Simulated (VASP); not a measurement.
# TlS (P1) in VASP: single point with PBEsol

Aim: the single point of TlS with PBEsol.

All numbers are computed with VASP 6.6.1; they aren't measurements. Logs are shortened: lines on timing, memory, paths and dates and some standing lists are left out, and cuts for length are marked.

## Step 1: The cell of the first run

The typed cell holds 16 atoms: a = 6.800 Å, b = 7.786 Å, c = 7.786 Å, α = 90.00°, β = 90.00°, γ = 90.00°.

## Step 2: Single point, PBEsol

The input, INCAR:

```
SYSTEM = TlS
  PREC = Accurate
  ENCUT = 520
  EDIFF = 1E-6
  ISMEAR = -1
  SIGMA = 0.02
  LREAL = Auto
  LASPH = .True.
  NELM = 100
  ALGO = Normal
  ISIF = 2
  LWAVE = .False.
  LCHARG = .False.
  GGA = PS
  NBANDS = 90
```

The input, KPOINTS:

```
Automatic mesh
0
Gamma
  2 2 2
  0.5 0.5 0.5
```

The input, POSCAR:

```
TlS
1.0
    0.0000000000      0.0000000000      6.8000000000
    7.7860000000      0.0000000000      0.0000000000
    0.0000000000      7.7860000000      0.0000000000
Tl S
8 8
Direct
    0.2486907353     -0.0006578474      0.4982399178
    0.7514900000      0.4997431287      0.0025646031
    0.2534091176      0.5009587722      0.0059275623
    0.7535283824     -0.0059821474      0.5063347033
    0.2521135294     -0.0033474184      0.0008094015
    0.7464654412      0.4987129463      0.4964324428
    0.7467602941      0.0070866941     -0.0042215515
    0.2521702941      0.5046288210      0.4949989725
    0.0019316176      0.1670281274      0.6715818135
    0.4905464706      0.6719745697      0.1689501670
    0.0021920588      0.3100083483      0.1781547650
    0.4944451471      0.8291547650      0.6745671718
    0.4958202941      0.3243151811      0.8239506807
   -0.0049514706      0.8412455690      0.3214334703
    0.4937889706      0.1792205240      0.3269582584
   -0.0032744118      0.6697663755      0.8274813768
```

Potentials or basis: VASP PAW PBE potentials, release 64 (Tl_d, S).

Command:

```console
$ cat potpaw_PBE.64/Tl_d/POTCAR potpaw_PBE.64/S/POTCAR > POTCAR
$ mpirun -np 1 vasp_std > vasp.out
```

OUTCAR:

```text
SYSTEM = TlS
   PREC = Accurate
   ENCUT = 520
   EDIFF = 1E-6
   ISMEAR = -1
   LREAL = Auto
   LASPH = .True.
   NELM = 100
   ISIF = 2
   GGA = PS

 ion  position               nearest neighbor table
   1  0.249  0.999  0.498-   9 2.52  14 2.53  12 2.54  15 2.55   4 3.37   4 3.43   8 3.85   5 3.87
                             5 3.91   8 3.93
   2  0.751  0.500  0.003-  16 2.53  10 2.57  13 2.61  11 2.64   3 3.39   3 3.41   7 3.84   6 3.85
                             6 3.94   7 3.95
   3  0.253  0.501  0.006-  10 2.45  13 2.57  16 2.59  11 2.63   2 3.39   2 3.41   8 3.81   5 3.86
                             5 3.93   8 3.98
   4  0.754  0.994  0.506-  14 2.49   9 2.51  12 2.54  15 2.67   1 3.37   1 3.43   7 3.81   6 3.86
                             6 3.93   7 3.98
   5  0.252  0.997  0.001-  10 3.28  11 3.28  14 3.28  12 3.30  13 3.34  15 3.34   9 3.35  16 3.36
                             7 3.36   7 3.44   3 3.86   1 3.87   1 3.91   3 3.93
   6  0.746  0.499  0.496-  15 3.30  13 3.35   8 3.36  16 3.36  11 3.37  10 3.37  12 3.39   9 3.40
                            14 3.44   8 3.44   2 3.85   4 3.86   4 3.93   2 3.94
   7  0.747  0.007  0.996-  11 3.26  13 3.29   9 3.31  14 3.31  12 3.33   5 3.36  15 3.38  16 3.39
                            10 3.41   5 3.44   4 3.81   2 3.84   2 3.95   4 3.98
   8  0.252  0.505  0.495-  10 3.28  15 3.29  12 3.32  11 3.36  13 3.36   6 3.36  16 3.37   9 3.42
                            14 3.43   6 3.44   3 3.81   1 3.85   1 3.93   3 3.98
   9  0.002  0.167  0.672-   4 2.51   1 2.52   7 3.31   5 3.35   6 3.40   8 3.42
  10  0.491  0.672  0.169-   3 2.45   2 2.57   5 3.28   8 3.28   6 3.37   7 3.41
  11  0.002  0.310  0.178-   3 2.63   2 2.64   7 3.26   5 3.28   8 3.36   6 3.37
  12  0.494  0.829  0.675-   1 2.54   4 2.54   5 3.30   8 3.32   7 3.33   6 3.39
  13  0.496  0.324  0.824-   3 2.57   2 2.61   7 3.29   5 3.34   6 3.35   8 3.36
  14  0.995  0.841  0.321-   4 2.49   1 2.53   5 3.28   7 3.31   8 3.43   6 3.44
  15  0.494  0.179  0.327-   1 2.55   4 2.67   8 3.29   6 3.30   5 3.34   7 3.38
  16  0.997  0.670  0.827-   2 2.53   3 2.59   6 3.36   5 3.36   8 3.37   7 3.39

  LATTYP: Found a simple tetragonal cell.
 ALAT       =     7.7860000000
 C/A-ratio  =     0.8733624454

  Lattice vectors:

 A1 = (   7.7860000000,   0.0000000000,   0.0000000000)
 A2 = (   0.0000000000,   7.7860000000,   0.0000000000)
 A3 = (   0.0000000000,   0.0000000000,   6.8000000000)

Analysis of symmetry for initial positions (statically):
=====================================================================
 Subroutine PRICEL returns:
 Original cell was already a primitive cell.

 Routine SETGRP: Setting up the symmetry group for a
 simple tetragonal supercell.

 Subroutine GETGRP returns: Found  1 space group operations
 (whereof  1 operations were pure point group operations)
 out of a pool of 16 trial point group operations.

The static configuration has the point symmetry C_1 .

Analysis of symmetry for dynamics (positions and initial velocities):
=====================================================================
 Subroutine PRICEL returns:
 Original cell was already a primitive cell.

 Routine SETGRP: Setting up the symmetry group for a
 simple tetragonal supercell.

 Subroutine GETGRP returns: Found  1 space group operations
 (whereof  1 operations were pure point group operations)
 out of a pool of 16 trial point group operations.

The dynamic configuration has the point symmetry C_1 .

 Subroutine INISYM returns: Found  1 space group operations
 (whereof  1 operations are pure point group operations),
 and found     1 'primitive' translations

----------------------------------------------------------------------------------------

                                     Primitive cell

  volume of cell :     412.2282

  direct lattice vectors                    reciprocal lattice vectors
     0.000000000  0.000000000  6.800000000     0.000000000  0.000000000  0.147058824
     7.786000000  0.000000000  0.000000000     0.128435654  0.000000000  0.000000000
     0.000000000  7.786000000  0.000000000     0.000000000  0.128435654  0.000000000

  length of vectors
     6.800000000  7.786000000  7.786000000     0.147058824  0.128435654  0.128435654

  position of ions in fractional coordinates (direct lattice)
     0.248690735  0.999342153  0.498239918
     0.751490000  0.499743129  0.002564603
     0.253409118  0.500958772  0.005927562
     0.753528382  0.994017853  0.506334703
     0.252113529  0.996652582  0.000809401
     0.746465441  0.498712946  0.496432443
[... 8 lines left out ...]
     0.493788971  0.179220524  0.326958258
     0.996725588  0.669766375  0.827481377

  ion indices of the primitive-cell ions
   primitive index   ion index
                 1           1
                 2           2
                 3           3
                 4           4
                 5           5
                 6           6
[... 8 lines left out ...]
                15          15
                16          16

----------------------------------------------------------------------------------------

 KPOINTS: Automatic mesh

Automatic generation of k-mesh.
 Grid dimensions read from file:
 generate k-points for:    2    2    2

 Generating k-lattice:

  Cartesian coordinates                     Fractional coordinates (reciprocal lattice)
     0.000000000  0.000000000  0.073529412     0.500000000  0.000000000  0.000000000
     0.064217827  0.000000000  0.000000000     0.000000000  0.500000000  0.000000000
     0.000000000  0.064217827  0.000000000     0.000000000  0.000000000  0.500000000

  Length of vectors
     0.073529412  0.064217827  0.064217827

  Shift w.r.t. Gamma in fractional coordinates (k-lattice)
     0.500000000  0.500000000  0.500000000

 Subroutine IBZKPT returns following result:
 ===========================================

 Found      4 irreducible k-points:

 Following reciprocal coordinates:
            Coordinates               Weight
  0.250000  0.250000  0.250000      2.000000
  0.250000 -0.250000  0.250000      2.000000
  0.250000 -0.250000 -0.250000      2.000000
  0.250000  0.250000 -0.250000      2.000000
   k-points           NKPTS =      4   k-points in BZ     NKDIM =      4   number of bands    NBANDS=     90
   number of dos      NEDOS =    301   number of ions     NIONS =     16
   total plane-waves  NPLWV = 194400
   dimension x,y,z NGX =    54 NGY =   60 NGZ =   60
   dimension x,y,z NGXF=   108 NGYF=  120 NGZF=  120
   ions per type =               8   8
   NGX,Y,Z   is equivalent  to a cutoff of  13.20, 12.81, 12.81 a.u.
   NGXF,Y,Z  is equivalent  to a cutoff of  26.40, 25.62, 25.62 a.u.
 SYSTEM =  TlS
   PREC   = accura    normal or accurate (medium, high low for compatibility)
   ISTART =      0    job   : 0-new  1-cont  2-samecut
   ICHARG =      2    charge: 1-file 2-atom 10-const
   ISPIN  =      1    spin polarized calculation?
   LNONCOLLINEAR =      F non collinear calculations
   LSORBIT =      F    spin-orbit coupling
   LASPH  =      T    aspherical Exc in radial PAW
   ENCUT  =  520.0 eV  38.22 Ry    6.18 a.u.  12.64 14.48 14.48*2*pi/ulx,y,z
   NELM   =    100;   NELMIN=  2; NELMDL= -5     # of ELM steps
   EDIFF  = 0.1E-05   stopping-criterion for ELM
   LREAL  =      T    real-space projection
   EDIFFG = 0.1E-04   stopping-criterion for IOM
   NSW    =      0    number of steps for IOM
   IBRION =     -1    ionic relax: 0-MD 1-quasi-New 2-CG
   NFREE  =      0    steps in history (QN), initial steepest desc. (CG)
   ISIF   =      2    stress and relaxation
   ISYM   =      2    0-nonsym 1-usesym 2-fastsym
   POTIM  = 0.5000    time-step for ionic-motion
   TEBEG  =    0.0;   TEEND  =   0.0 temperature during run
   PSTRESS=    0.0 pullay stress
   NELECT =     152.0000    total number of electrons
   NUPDOWN=      -1.0000    fix difference up-down
   EMIN   =  10.00;   EMAX   =-10.00  energy-range for DOS
   EFERMI =   0.00;   METHOD = LEGACY
   ISMEAR =    -1;   SIGMA  =   0.02  broadening in eV -4-tet -1-fermi 0-gaus
   EFERMI_NEDOS =   21; number of points for ismear=-14 and -15
   IALGO  =     38    algorithm
   IMIX   =      4    mixing-type and parameters
     AMIX     =   0.40;   BMIX     =  1.00
     AMIX_MAG =   1.60;   BMIX_MAG =  1.00
  volume/ion in A,a.u.               =      25.76       173.87
  Fermi-wavevector in a.u.,A,eV,Ry     =   1.173933  2.218412 18.750456  1.378120
  Thomas-Fermi vector in A             =   2.310339
   LORBIT       =      0    0 simple, 1 ext, 2 COOP (PROOUT), +10 PAW based schemes
   GGA     = PS    functional components
   LHFCALC =     F    Hartree Fock is set to
   AEXX    =    0.0000 exact exchange contribution
   IVDW    =     0    specifies the selected vdW correction
   LEPSILON=     F    determine dielectric tensor
   LRPA    =     F    only Hartree local field effects (RPA)
 non-spin polarized calculation
  energy-cutoff  :      520.00
  volume of cell :      412.23
 maximum number of plane-waves:     11112
 NGX is ok and might be reduce to    50
   NGX = 25   NGY = 29   NGZ = 29

 number of electron     152.0000001 magnetization

 Free energy of the ion-electron system (eV)
  ---------------------------------------------------
  ext. energy  EPLUGINS =         0.00000000
  ---------------------------------------------------
  free energy    TOTEN  =       -59.34919246 eV

  energy without entropy =      -59.34919246  energy(sigma->0) =      -59.34919246

 E-fermi :   4.6481     XC(G=0):  -9.7760

 val. band max:        4.1628021301   @ k =   0.2500   0.2500  -0.2500
 cond. band min:       5.5901119162   @ k =   0.2500  -0.2500   0.2500
 fundamental gap:      1.4273097861
 Fermi energy:         4.6481303433

 k-point     1 :       0.2500    0.2500    0.2500
  band No.  band energies     occupation
      1      -8.6866      2.00000
      2      -8.5450      2.00000
      3      -8.4433      2.00000
      4      -8.3112      2.00000
      5      -8.2616      2.00000
      6      -8.1443      2.00000
[... 353 lines left out ...]
     87       8.6319      0.00000
     88       8.7203      0.00000
 [bands above 88 left out]

------------------------ aborting loop because EDIFF is reached ----------------------------------------

  FORCE on cell =-STRESS in cart. coord.  units (eV):
  Direction    XX          YY          ZZ          XY          YZ          ZX
  --------------------------------------------------------------------------------------
  -------------------------------------------------------------------------------------
  Total       -0.8703098     -0.6503886      0.3412660      2.0652375     -0.3667808      0.8350258
  in kB       -3.3825695     -2.5278179      1.3263738      8.0268078     -1.4255400      3.2454337
  external PRESSURE =      -1.5280045 kB  Pullay stress =       0.0000000 kB

 VOLUME and BASIS-vectors are now :
 -----------------------------------------------------------------------------
  energy-cutoff  :      520.00
  volume of cell :      412.23
      direct lattice vectors                 reciprocal lattice vectors
     0.000000000  0.000000000  6.800000000     0.000000000  0.000000000  0.147058824
     7.786000000  0.000000000  0.000000000     0.128435654  0.000000000  0.000000000
     0.000000000  7.786000000  0.000000000     0.000000000  0.128435654  0.000000000

 POSITION                                       TOTAL-FORCE (eV/Angst)
 -----------------------------------------------------------------------------------
      7.78088      3.87930      1.69110         0.180441     -0.111217      0.309669
      3.89100      0.01997      5.11013        -0.382512      0.026186      0.036025
      3.90047      0.04615      1.72318        -0.597115     -0.362769     -0.718825
      7.73942      3.94232      5.12399         0.371830     -0.130613     -0.702986
      7.75994      0.00630      1.71437         0.106622     -0.015880     -0.037403
      3.88298      3.86522      5.07597        -0.098986      0.049053      0.078816
[... 8 lines left out ...]
      1.39541      2.54570      3.35777        -0.185755      0.125916      0.274621
      5.21480      6.44277      6.77773         0.070367     -0.031761      0.126114
 -----------------------------------------------------------------------------------
    total drift:                               -0.004678      0.002740      0.001823

  FREE ENERGIE OF THE ION-ELECTRON SYSTEM (eV)
  ---------------------------------------------------
  free  energy   TOTEN  =       -59.3491924635 eV

  energy  without entropy=      -59.3491924635  energy(sigma->0) =      -59.34919246
```

Wall time 2.7 min (1 thread of Intel Xeon Platinum 8488C (Sapphire Rapids), shared host); peak memory 0.46 GiB.

Results:

```yaml
Free_energy: -59.3492 eV
Pressure: -0.2 GPa
Largest_force: 1.002 eV/Å
Band_gap_on_the_k_mesh: 1.43 eV
```

Forces in eV/Å, atoms in the order of the input:
```
Tl   0.180 -0.111  0.310
Tl  -0.383  0.026  0.036
Tl  -0.597 -0.363 -0.719
Tl   0.372 -0.131 -0.703
Tl   0.107 -0.016 -0.037
Tl  -0.099  0.049  0.079
Tl   0.036  0.052  0.035
Tl  -0.102  0.066 -0.083
S    0.455  0.447 -0.086
S    0.453  0.522  0.527
S    0.515 -0.306 -0.094
S   -0.243  0.072  0.083
S    0.069  0.044  0.129
S   -0.647 -0.446  0.123
S   -0.186  0.126  0.275
S    0.070 -0.032  0.126
```

Stress tensor (GPa, compression positive):
```
-0.34  0.80  0.32
 0.80 -0.25 -0.14
 0.32 -0.14  0.13
```

Levels at points of the mesh, in eV from the valence-band top:
| k point | band 73 | band 74 | band 75 | band 76 | band 77 | band 78 | band 79 | band 80 |
| --- | --- | --- | --- | --- | --- | --- | --- | --- |
| (0.25, 0.25, 0.25) | -0.95 | -0.53 | -0.50 | -0.11 | 1.47 | 1.64 | 2.09 | 2.18 |

Caveat: the atoms stand as in a frame of molecular dynamics; the PAW data sets were made with another functional, which shifts forces and pressure a little; spin-orbit coupling is left out, which moves the levels of the heavy elements; a shifted mesh leaves out Γ, where band edges can lie. A k mesh can miss the band edges.
